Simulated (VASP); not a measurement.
# ZnPt3 (Pm-3m) in VASP: a series of runs, part 2 of 2

VASP 6.6.1. The steps go on from the part before.

## Step 3: Single point, PBEsol

This run uses another cell than the first one, of 15.14 Å³/atom.

INCAR reads:

```
SYSTEM = ZnPt3
PREC     = Accurate       ! precision mode
ENCUT    = 520            ! plane-wave cutoff, eV
EDIFF    = 1E-6           ! SCF threshold, eV
ISMEAR   = -1             ! smearing method
SIGMA    = 0.1            ! smearing width, eV
LREAL    = .False.        ! projectors in reciprocal space
LASPH    = .True.         ! aspherical terms in the spheres
NELM     = 100            ! most SCF steps
ALGO     = Normal         ! electronic algorithm
ISIF     = 2              ! what is computed and relaxed
LWAVE    = .False.        ! write WAVECAR
LCHARG   = .False.        ! write CHGCAR
GGA      = PS             ! functional
NBANDS   = 29             ! bands
```

KPOINTS reads:

```
Automatic mesh
0
Gamma
  6 6 6
  0 0 0
```

POSCAR reads:

```
ZnPt3
1.0
    3.9273013269      0.0000000000      0.0000000000
    0.0000000000      3.9273013269      0.0000000000
    0.0000000000      0.0000000000      3.9273013269
Zn Pt
1 3
Direct
    0.0000000000      0.0000000000      0.0000000000
    0.0000000000      0.5000000000      0.5000000000
    0.5000000000      0.0000000000      0.5000000000
    0.5000000000      0.5000000000      0.0000000000
```

Potentials or basis: VASP PAW PBE potentials, release 64 (Zn, Pt).

Command:

```bash
cat potpaw_PBE.64/Zn/POTCAR potpaw_PBE.64/Pt/POTCAR > POTCAR
mpirun -np 1 vasp_std > vasp.out
```

OUTCAR:

```text
SYSTEM = ZnPt3
   PREC = Accurate
   ENCUT = 520
   EDIFF = 1E-6
   ISMEAR = -1
   LREAL = .False.
   LASPH = .True.
   NELM = 100
   ISIF = 2
   GGA = PS

 ion  position               nearest neighbor table
   1  0.000  0.000  0.000-   2 2.78   3 2.78   4 2.78   2 2.78   3 2.78   2 2.78   4 2.78   2 2.78
                             3 2.78   4 2.78   3 2.78   4 2.78
   2  0.000  0.500  0.500-   1 2.78   3 2.78   4 2.78   1 2.78   4 2.78   1 2.78   3 2.78   1 2.78
                             3 2.78   4 2.78   4 2.78   3 2.78
   3  0.500  0.000  0.500-   1 2.78   2 2.78   4 2.78   1 2.78   4 2.78   2 2.78   4 2.78   4 2.78
                             1 2.78   2 2.78   1 2.78   2 2.78
   4  0.500  0.500  0.000-   1 2.78   2 2.78   3 2.78   2 2.78   3 2.78   1 2.78   3 2.78   3 2.78
                             1 2.78   2 2.78   2 2.78   1 2.78

  LATTYP: Found a simple cubic cell.
 ALAT       =     3.9273013269

  Lattice vectors:

 A1 = (   3.9273013269,   0.0000000000,   0.0000000000)
 A2 = (   0.0000000000,   3.9273013269,   0.0000000000)
 A3 = (   0.0000000000,   0.0000000000,   3.9273013269)

Analysis of symmetry for initial positions (statically):
=====================================================================
 Subroutine PRICEL returns:
 Original cell was already a primitive cell.

 Routine SETGRP: Setting up the symmetry group for a
 simple cubic supercell.

 Subroutine GETGRP returns: Found 48 space group operations
 (whereof 48 operations were pure point group operations)
 out of a pool of 48 trial point group operations.

The static configuration has the point symmetry O_h .

Analysis of symmetry for dynamics (positions and initial velocities):
=====================================================================
 Subroutine PRICEL returns:
 Original cell was already a primitive cell.

[... 121 lines left out ...]
   ISMEAR =    -1;   SIGMA  =   0.10  broadening in eV -4-tet -1-fermi 0-gaus
   EFERMI_NEDOS =   21; number of points for ismear=-14 and -15
   IALGO  =     38    algorithm
   IMIX   =      4    mixing-type and parameters
     AMIX     =   0.40;   BMIX     =  1.00
     AMIX_MAG =   1.60;   BMIX_MAG =  1.00
  volume/ion in A,a.u.               =      15.14       102.19
  Fermi-wavevector in a.u.,A,eV,Ry     =   1.448984  2.738183 28.566190  2.099556
  Thomas-Fermi vector in A             =   2.566763
   LORBIT       =      0    0 simple, 1 ext, 2 COOP (PROOUT), +10 PAW based schemes
   GGA     = PS    functional components
   LHFCALC =     F    Hartree Fock is set to
   AEXX    =    0.0000 exact exchange contribution
   IVDW    =     0    specifies the selected vdW correction
   LEPSILON=     F    determine dielectric tensor
   LRPA    =     F    only Hartree local field effects (RPA)
 non-spin polarized calculation
  energy-cutoff  :      520.00
  volume of cell :       60.57
 maximum number of plane-waves:      1654
 NGX is ok and might be reduce to    30
   NGX = 15   NGY = 15   NGZ = 15

 number of electron      41.9999997 magnetization

 Free energy of the ion-electron system (eV)
  ---------------------------------------------------
  ext. energy  EPLUGINS =         0.00000000
  ---------------------------------------------------
  free energy    TOTEN  =       -23.73902881 eV

  energy without entropy =      -23.62142372  energy(sigma->0) =      -23.68022627

 E-fermi :   8.6100     XC(G=0): -13.1484

 val. band max:        8.5965729726   @ k =   0.1667   0.0000   0.0000
 cond. band min:       8.6189336281   @ k =   0.3333   0.1667   0.1667
 fundamental gap:      0.0223606555
 Fermi energy:         8.6099713634

 k-point     1 :       0.0000    0.0000    0.0000
  band No.  band energies     occupation
      1      -1.3028      2.00000
      2       1.3799      2.00000
      3       1.3799      2.00000
      4       1.6065      2.00000
      5       1.6065      2.00000
      6       1.6065      2.00000
[... 629 lines left out ...]
     28      13.4856      0.00000
     29      23.7131      0.00000

------------------------ aborting loop because EDIFF is reached ----------------------------------------

  FORCE on cell =-STRESS in cart. coord.  units (eV):
  Direction    XX          YY          ZZ          XY          YZ          ZX
  --------------------------------------------------------------------------------------
  -------------------------------------------------------------------------------------
  Total       -3.3672594     -3.3672594     -3.3672594     -0.0000000      0.0000000     -0.0000000
  in kB      -89.0644687    -89.0644687    -89.0644687     -0.0000000      0.0000000     -0.0000000
  external PRESSURE =     -89.0644687 kB  Pullay stress =       0.0000000 kB

 VOLUME and BASIS-vectors are now :
 -----------------------------------------------------------------------------
  energy-cutoff  :      520.00
  volume of cell :       60.57
      direct lattice vectors                 reciprocal lattice vectors
     3.927301327  0.000000000  0.000000000     0.254627775  0.000000000  0.000000000
     0.000000000  3.927301327  0.000000000     0.000000000  0.254627775  0.000000000
     0.000000000  0.000000000  3.927301327     0.000000000  0.000000000  0.254627775

 POSITION                                       TOTAL-FORCE (eV/Angst)
 -----------------------------------------------------------------------------------
      0.00000      0.00000      0.00000         0.000000      0.000000      0.000000
      0.00000      1.96365      1.96365         0.000000      0.000000      0.000000
      1.96365      0.00000      1.96365         0.000000      0.000000      0.000000
      1.96365      1.96365      0.00000         0.000000      0.000000      0.000000
 -----------------------------------------------------------------------------------
    total drift:                                0.000000      0.000000     -0.000000

  FREE ENERGIE OF THE ION-ELECTRON SYSTEM (eV)
  ---------------------------------------------------
  free  energy   TOTEN  =       -23.7390288140 eV

  energy  without entropy=      -23.6214237180  energy(sigma->0) =      -23.68022627
```

It took 53 s on 1 thread of AMD EPYC 7R13, shared host; peak memory 0.15 GiB.

Results:

| Item | Value |
| --- | --- |
| Free energy | -23.7390 eV |
| Pressure | -8.9 GPa |
| Band gap on the k mesh | zero (bands 21 and 22 overlap by 1.00 eV) |

Caveat: the cell stands under tension; the PAW data sets were made with another functional, which shifts forces and pressure a little; spin-orbit coupling is left out, which moves the levels of the heavy elements.

## Step 4: Single point, PBEsol

This run uses another cell than the first one, of 15.54 Å³/atom.

INCAR reads:

```
SYSTEM = ZnPt3
PREC = Accurate
ENCUT = 520
EDIFF = 1E-6
ISMEAR = -1
SIGMA = 0.1
LREAL = .False.
LASPH = .True.
NELM = 60
ALGO = Normal
ISIF = 2
LWAVE = .False.
LCHARG = .True.
GGA = PS
LELF = .True.
LVHAR = .True.
NBANDS = 29
```

KPOINTS reads:

```
regular mesh
0
Gamma
  6 6 6
  0 0 0
```

POSCAR reads:

```
ZnPt3
1.0
    3.9610137168      0.0000000000      0.0000000000
    0.0000000000      3.9610137168      0.0000000000
    0.0000000000      0.0000000000      3.9610137168
Zn Pt
1 3
Direct
    0.0000000000      0.0000000000      0.0000000000
    0.0000000000      0.5000000000      0.5000000000
    0.5000000000      0.0000000000      0.5000000000
    0.5000000000      0.5000000000      0.0000000000
```

Potentials or basis: VASP PAW PBE potentials, release 64 (Zn, Pt).

Command:

```bash
cat potpaw_PBE.64/Zn/POTCAR potpaw_PBE.64/Pt/POTCAR > POTCAR
mpirun -np 1 vasp_std > vasp.out
```

OUTCAR:

```text
SYSTEM = ZnPt3
   PREC = Accurate
   ENCUT = 520
   EDIFF = 1E-6
   ISMEAR = -1
   LREAL = .False.
   LASPH = .True.
   NELM = 60
   ISIF = 2
   GGA = PS

 ion  position               nearest neighbor table
   1  0.000  0.000  0.000-   2 2.80   3 2.80   4 2.80   2 2.80   3 2.80   2 2.80   4 2.80   2 2.80
                             3 2.80   4 2.80   3 2.80   4 2.80
   2  0.000  0.500  0.500-   1 2.80   3 2.80   4 2.80   1 2.80   4 2.80   1 2.80   3 2.80   1 2.80
                             3 2.80   4 2.80   4 2.80   3 2.80
   3  0.500  0.000  0.500-   1 2.80   2 2.80   4 2.80   1 2.80   4 2.80   2 2.80   4 2.80   4 2.80
                             1 2.80   2 2.80   1 2.80   2 2.80
   4  0.500  0.500  0.000-   1 2.80   2 2.80   3 2.80   2 2.80   3 2.80   1 2.80   3 2.80   3 2.80
                             1 2.80   2 2.80   2 2.80   1 2.80

  LATTYP: Found a simple cubic cell.
 ALAT       =     3.9610137168

  Lattice vectors:

 A1 = (   3.9610137168,   0.0000000000,   0.0000000000)
 A2 = (   0.0000000000,   3.9610137168,   0.0000000000)
 A3 = (   0.0000000000,   0.0000000000,   3.9610137168)

Analysis of symmetry for initial positions (statically):
[... 172 lines left out ...]
 E-fermi :   8.2124     XC(G=0): -12.9996

 val. band max:        8.1923339350   @ k =   0.1667   0.0000   0.0000
 cond. band min:       8.2215200544   @ k =   0.5000   0.1667   0.1667
 fundamental gap:      0.0291861194
 Fermi energy:         8.2124062539

 k-point     1 :       0.0000    0.0000    0.0000
  band No.  band energies     occupation
      1      -1.4448      2.00000
      2       1.1242      2.00000
      3       1.1242      2.00000
      4       1.3336      2.00000
      5       1.3336      2.00000
      6       1.3336      2.00000
[... 629 lines left out ...]
     28      12.9165      0.00000
     29      23.4008      0.00000

------------------------ aborting loop because EDIFF is reached ----------------------------------------

  FORCE on cell =-STRESS in cart. coord.  units (eV):
  Direction    XX          YY          ZZ          XY          YZ          ZX
  --------------------------------------------------------------------------------------
  -------------------------------------------------------------------------------------
  Total       -5.2728822     -5.2728822     -5.2728822      0.0000000      0.0000000     -0.0000000
  in kB     -135.9376039   -135.9376039   -135.9376039      0.0000000      0.0000000     -0.0000000
  external PRESSURE =    -135.9376039 kB  Pullay stress =       0.0000000 kB

 VOLUME and BASIS-vectors are now :
 -----------------------------------------------------------------------------
  energy-cutoff  :      520.00
  volume of cell :       62.15
      direct lattice vectors                 reciprocal lattice vectors
     3.961013717  0.000000000  0.000000000     0.252460625  0.000000000  0.000000000
     0.000000000  3.961013717  0.000000000     0.000000000  0.252460625  0.000000000
     0.000000000  0.000000000  3.961013717     0.000000000  0.000000000  0.252460625

 POSITION                                       TOTAL-FORCE (eV/Angst)
 -----------------------------------------------------------------------------------
      0.00000      0.00000      0.00000         0.000000      0.000000      0.000000
      0.00000      1.98051      1.98051         0.000000      0.000000      0.000000
      1.98051      0.00000      1.98051         0.000000      0.000000      0.000000
      1.98051      1.98051      0.00000         0.000000      0.000000      0.000000
 -----------------------------------------------------------------------------------
    total drift:                                0.000000      0.000000     -0.000000

  FREE ENERGIE OF THE ION-ELECTRON SYSTEM (eV)
  ---------------------------------------------------
  free  energy   TOTEN  =       -23.6295489420 eV

  energy  without entropy=      -23.5065970506  energy(sigma->0) =      -23.56807300
```

stdout:

```text
POSCAR found type information on POSCAR ZnPt
 POSCAR found :  2 types and       4 ions
 scaLAPACK will be used
 -----------------------------------------------------------------------------
|                                                                             |
|                                                                             |
|     You enforced a specific xc type in the INCAR file but a different       |
|     I HOPE YOU KNOW WHAT YOU ARE DOING!                                     |
|                                                                             |
 -----------------------------------------------------------------------------

 LDA part: xc-table for (Slater+PW92), standard interpolation
 POSCAR, INCAR and KPOINTS ok, starting setup
 FFT: planning ... GRIDC
 FFT: planning ... GRID_SOFT
 FFT: planning ... GRID
 WAVECAR not read
 entering main loop
```

It took 57 s on 1 thread of AMD EPYC 7R13, shared host; peak memory 0.16 GiB.

Results:

* Free energy: -23.6295 eV
* Pressure: -13.6 GPa
* Band gap on the k mesh: zero (bands 21 and 22 overlap by 0.95 eV)

Caveat: the cell stands under tension; the PAW data sets were made with another functional, which shifts forces and pressure a little; spin-orbit coupling is left out, which moves the levels of the heavy elements.

## Step 5: Single point, PBEsol

This run uses another cell than the first one, of 15.93 Å³/atom.

INCAR reads:

```
ALGO     = Normal         # electronic algorithm
EDIFF    = 1E-6           # SCF threshold, eV
ENCUT    = 520            # plane-wave cutoff, eV
GGA      = PS             # functional
ISIF     = 2              # what is computed and relaxed
ISMEAR   = -1             # smearing method
LASPH    = T              # aspherical terms in the spheres
LCHARG   = F              # write CHGCAR
LREAL    = F              # projectors in reciprocal space
LWAVE    = F              # write WAVECAR
NBANDS   = 29             # bands
NELM     = 100            # most SCF steps
PREC     = Accurate       # precision mode
SIGMA    = 0.1            # smearing width, eV
```

KPOINTS reads:

```
k-points
0
Gamma
  6 6 6
```

POSCAR reads:

```
ZnPt3
1.0
    3.9941618162      0.0000000000      0.0000000000
    0.0000000000      3.9941618162      0.0000000000
    0.0000000000      0.0000000000      3.9941618162
Zn Pt
1 3
Direct
    0.0000000000      0.0000000000      0.0000000000
    0.0000000000      0.5000000000      0.5000000000
    0.5000000000      0.0000000000      0.5000000000
    0.5000000000      0.5000000000      0.0000000000
```

Command:

```bash
cat potpaw_PBE.64/Zn/POTCAR potpaw_PBE.64/Pt/POTCAR > POTCAR
mpirun -np 1 vasp_std > vasp.out
```

It took 59 s on 1 thread of AMD EPYC 7R13, shared host; peak memory 0.16 GiB.

It converged, with:

```
Free energy            : -23.4778 eV
Pressure               : -17.5 GPa
Band gap on the k mesh : zero (bands 21 and 22 overlap by 0.90 eV)
```

Levels at points of the mesh, in eV from the Fermi level:
```csv
k point,band 17,band 18,band 19,band 20,band 21,band 22,band 23,band 24,band 25,band 26
"(0.00, 0.00, 0.00)",-0.62,0.25,0.64,0.64,0.64,1.31,1.31,1.31,6.21,7.39
"(0.50, 0.00, 0.00)",-2.02,-1.71,-1.71,-1.51,-0.53,0.65,4.73,6.68,6.68,6.72
"(0.50, 0.50, 0.00)",-2.08,-2.08,-1.38,-1.23,-1.18,0.11,1.79,1.79,7.74,9.70
"(0.50, 0.50, 0.50)",-1.13,-0.85,-0.85,-0.85,-0.06,0.25,0.25,0.25,3.91,4.54
```

Caveat: the cell stands under tension; the PAW data sets were made with another functional, which shifts forces and pressure a little; spin-orbit coupling is left out, which moves the levels of the heavy elements.

## Step 6: Summary

| cell | gap on the mesh (eV) | pressure (GPa) |
| --- | --- | --- |
| a = 3.893 Å, 4 atoms | none | -3.2 |
| a = 3.927 Å, 4 atoms | none | -8.9 |
| a = 3.961 Å, 4 atoms | none | -13.6 |
| a = 3.994 Å, 4 atoms | none | -17.5 |

Alike in all rows: task single point; level PBEsol; potentials or basis VASP PAW PBE potentials, release 64 (Zn, Pt); no spin polarisation; k mesh 6 × 6 × 6; cutoff (eV) 520; smearing fermi-dirac 0.1 eV.

Caveats: the cell stands under tension; the PAW data sets were made with another functional, which shifts forces and pressure a little; spin-orbit coupling is left out, which moves the levels of the heavy elements.

Absolute energies hang on the potentials; compare differences alone.
